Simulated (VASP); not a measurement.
# PbO (P4/nmm) in VASP: further runs, part 2 of 2

VASP 6.6.1. The steps go on from the part before.

## Step 3: Single point, PBE

This run uses another cell than the first one, of 23.12 Å³/atom.

Input file INCAR:

```
SYSTEM = PbO
ALGO     = Normal         ! electronic algorithm
EDIFF    = 1E-6           ! SCF threshold, eV
ENCUT    = 520            ! plane-wave cutoff, eV
GGA      = PE             ! functional
ISIF     = 2              ! what is computed and relaxed
ISMEAR   = 0              ! smearing method
LASPH    = .True.         ! aspherical terms in the spheres
LCHARG   = .False.        ! write CHGCAR
LREAL    = .False.        ! projectors in reciprocal space
LUSENCCL = .False.      
LWAVE    = .False.        ! write WAVECAR
NBANDS   = 28             ! bands
NELM     = 60             ! most SCF steps
PREC     = Accurate       ! precision mode
SIGMA    = 0.01           ! smearing width, eV
```

Input file KPOINTS:

```
k-points
0
Gamma
  4 4 3
  0 0 0
```

Input file POSCAR:

```
PbO
1.0
    3.9900000000      0.0000000000      0.0000000000
    0.0000000000      3.9900000000      0.0000000000
    0.0000000000      0.0000000000      5.8100000000
Pb O
2 2
Direct
    0.0000000000      0.5000000000      0.1381067126
    0.5000000000      0.0000000000      0.7241996558
    0.0000000000      0.0000000000      0.9311531842
    0.5000000000      0.5000000000      0.9311531842
```

Potentials or basis: VASP PAW PBE potentials, release 64 (Pb_d, O).

Command:

```bash
$ cat potpaw_PBE.64/Pb_d/POTCAR potpaw_PBE.64/O/POTCAR > POTCAR
$ mpirun -np 1 vasp_std > vasp.out
```

OUTCAR:

```text
SYSTEM = PbO
   EDIFF = 1E-6
   ENCUT = 520
   GGA = PE
   ISIF = 2
   ISMEAR = 0
   LASPH = .True.
   LREAL = .False.
   NELM = 60
   PREC = Accurate

 ion  position               nearest neighbor table
   1  0.000  0.500  0.138-   3 2.33   4 2.33   3 2.33   4 2.33   2 3.71   2 3.71   2 3.71   2 3.71

   2  0.500  0.000  0.724-   3 2.33   4 2.33   4 2.33   3 2.33   1 3.71   1 3.71   1 3.71   1 3.71

   3  0.000  0.000  0.931-   1 2.33   2 2.33   1 2.33   2 2.33
   4  0.500  0.500  0.931-   1 2.33   2 2.33   2 2.33   1 2.33

  LATTYP: Found a simple tetragonal cell.
 ALAT       =     3.9900000000
 C/A-ratio  =     1.4561403509

  Lattice vectors:

 A1 = (   3.9900000000,   0.0000000000,   0.0000000000)
 A2 = (   0.0000000000,   3.9900000000,   0.0000000000)
 A3 = (   0.0000000000,   0.0000000000,   5.8100000000)

Analysis of symmetry for initial positions (statically):
=====================================================================
 Subroutine PRICEL returns:
 Original cell was already a primitive cell.

[... 160 lines left out ...]

  energy without entropy =      -21.49464088  energy(sigma->0) =      -21.49464088

 E-fermi :   3.8091     XC(G=0):  -8.9269

 val. band max:        3.7616961437   @ k =   0.0000   0.0000   0.0000
 cond. band min:       5.6518132009   @ k =   0.0000   0.0000   0.0000
 fundamental gap:      1.8901170572
 Fermi energy:         3.8090780222

 k-point     1 :       0.0000    0.0000    0.0000
  band No.  band energies     occupation
      1     -14.3990      2.00000
      2     -13.8933      2.00000
      3     -12.1268      2.00000
      4     -12.1268      2.00000
      5     -12.0938      2.00000
      6     -12.0707      2.00000
[... 361 lines left out ...]
     27      12.4134      0.00000
     28      12.4134      0.00000

------------------------ aborting loop because EDIFF is reached ----------------------------------------

  FORCE on cell =-STRESS in cart. coord.  units (eV):
  Direction    XX          YY          ZZ          XY          YZ          ZX
  --------------------------------------------------------------------------------------
  -------------------------------------------------------------------------------------
  Total        1.3020133      1.3020133      0.5108940      0.0000000      0.0000000      0.0000000
  in kB       22.5529866     22.5529866      8.8495145      0.0000000      0.0000000      0.0000000
  external PRESSURE =      17.9851626 kB  Pullay stress =       0.0000000 kB

 VOLUME and BASIS-vectors are now :
 -----------------------------------------------------------------------------
  energy-cutoff  :      520.00
  volume of cell :       92.50
      direct lattice vectors                 reciprocal lattice vectors
     3.990000000  0.000000000  0.000000000     0.250626566  0.000000000  0.000000000
     0.000000000  3.990000000  0.000000000     0.000000000  0.250626566  0.000000000
     0.000000000  0.000000000  5.810000000     0.000000000  0.000000000  0.172117040

 POSITION                                       TOTAL-FORCE (eV/Angst)
 -----------------------------------------------------------------------------------
      0.00000      1.99500      0.80240         0.000000      0.000000      0.260785
      1.99500      0.00000      4.20760        -0.000000      0.000000     -0.260785
      0.00000      0.00000      5.41000        -0.000000     -0.000000     -0.000000
      1.99500      1.99500      5.41000         0.000000     -0.000000      0.000000
 -----------------------------------------------------------------------------------
    total drift:                                0.000000      0.000000      0.000079

  FREE ENERGIE OF THE ION-ELECTRON SYSTEM (eV)
  ---------------------------------------------------
  free  energy   TOTEN  =       -21.4946408772 eV

  energy  without entropy=      -21.4946408772  energy(sigma->0) =      -21.49464088
```

stdout:

```text
Offloading initialized ...    1 GPUs detected
 POSCAR found type information on POSCAR PbO
 POSCAR found :  2 types and       4 ions
 scaLAPACK will be used selectively (only on CPU)
 LDA part: xc-table for (Slater+PW92), standard interpolation
 POSCAR, INCAR and KPOINTS ok, starting setup
 FFT: planning ... GRIDC
 FFT: planning ... GRID_SOFT
 FFT: planning ... GRID
 WAVECAR not read
 entering main loop
```

It took 14 s on 1 × NVIDIA H100 80GB with 1 thread of AMD EPYC 7R13 (Zen 3), shared host; peak memory 1.2 GiB.

What came out:

| Property | Result |
| --- | --- |
| Free energy | -21.4946 eV |
| Pressure | 1.8 GPa |
| Largest force | 0.261 eV/Å |
| Band gap on the k mesh | 1.89 eV |

Forces on the atoms (eV/Å):
```
Pb   0.000  0.000  0.261
Pb   0.000  0.000 -0.261
O    0.000  0.000  0.000
O    0.000  0.000  0.000
```

Levels at points of the mesh, in eV from the valence-band top:
```csv
k point,band 16,band 17,band 18,band 19,band 20,band 21,band 22,band 23,band 24,band 25
"(0.00, 0.00, 0.00)",-4.00,-1.57,-1.48,-1.48,0.00,1.89,4.25,5.93,5.93,6.23
"(0.50, 0.00, 0.00)",-3.11,-2.80,-2.80,-1.37,-1.37,3.07,3.07,5.66,5.66,6.83
"(0.50, 0.50, 0.00)",-3.37,-1.66,-1.66,-0.87,-0.87,1.91,1.91,5.25,5.25,6.55
```

Caveat: spin-orbit coupling is left out, which moves the levels of the heavy elements. A k mesh can miss the band edges.

## Step 4: Single point, PBE

This run uses another cell than the first one, of 26.31 Å³/atom.

Input file INCAR:

```
SYSTEM = PbO
  ALGO = Normal
  EDIFF = 1E-6
  ENCUT = 520
  GGA = PE
  ISIF = 2
  ISMEAR = 0
  LASPH = .TRUE.
  LCHARG = .FALSE.
  LREAL = .FALSE.
  LUSENCCL = .FALSE.
  LWAVE = .FALSE.
  NBANDS = 28
  NELM = 100
  PREC = Accurate
  SIGMA = 0.01
```

Input file KPOINTS:

```
k-points
0
G
  4 4 3
  0 0 0
```

Input file POSCAR:

```
PbO
1.0
    3.9900000000      0.0000000000      0.0000000000
    0.0000000000      3.9900000000      0.0000000000
    0.0000000000      0.0000000000      6.6100000000
Pb O
2 2
Direct
    0.0000000000      0.5000000000      0.0608774584
    0.5000000000      0.0000000000      0.6970650530
    0.0000000000      0.0000000000      0.8789712557
    0.5000000000      0.5000000000      0.8789712557
```

Command:

```bash
$ cat potpaw_PBE.64/Pb_d/POTCAR potpaw_PBE.64/O/POTCAR > POTCAR
$ mpirun -np 1 vasp_std > vasp.out
```

It took 14 s on 1 × NVIDIA H100 80GB with 1 thread of AMD EPYC 7R13 (Zen 3), shared host; peak memory 1.2 GiB.

The run converged. Its results:

| Item | Value |
| --- | --- |
| Free energy | -21.4746 eV |
| Pressure | 1.5 GPa |
| Largest force | 0.297 eV/Å |
| Band gap on the k mesh | 1.86 eV |

Forces on the atoms (eV/Å):
```
Pb   0.000  0.000  0.297
Pb   0.000  0.000 -0.297
O    0.000  0.000  0.000
O    0.000  0.000  0.000
```

Stress tensor (GPa, compression positive):
```
1.90 0.00 0.00
0.00 1.90 0.00
0.00 0.00 0.69
```

Levels at points of the mesh, in eV from the valence-band top:
```csv
k point,band 16,band 17,band 18,band 19,band 20,band 21,band 22,band 23,band 24,band 25
"(0.00, 0.00, 0.00)",-3.83,-1.42,-1.33,-1.33,0.00,1.86,3.59,5.73,5.73,6.79
"(0.50, 0.00, 0.00)",-3.00,-2.64,-2.64,-1.06,-1.06,3.12,3.12,5.23,5.23,7.01
"(0.50, 0.50, 0.00)",-3.26,-1.53,-1.53,-0.71,-0.71,2.52,2.52,5.57,5.57,5.91
```

Caveat: spin-orbit coupling is left out, which moves the levels of the heavy elements.

## Step 5: The runs side by side

```tsv
cell	gap on the mesh (eV)	pressure (GPa)	largest force (eV/Å)
a = 3.990, b = 3.990, c = 4.760 Å, 4 atoms, atomic positions A	0.96	4.1	0.13
a = 3.990, b = 3.990, c = 5.810 Å, 4 atoms, atomic positions B	1.89	1.8	0.26
a = 3.990, b = 3.990, c = 6.610 Å, 4 atoms, atomic positions C	1.86	1.5	0.30
```

Alike in all rows: task single point; level PBE; potentials or basis VASP PAW PBE potentials, release 64 (Pb_d, O); no spin polarisation; k mesh 4 × 4 × 3; cutoff (eV) 520; smearing gaussian 0.01 eV.

Caveats: some runs use coarse meshes; spin-orbit coupling is left out, which moves the levels of the heavy elements.

Total energies depend on the potentials used, so only differences within one code and one set of settings carry meaning.
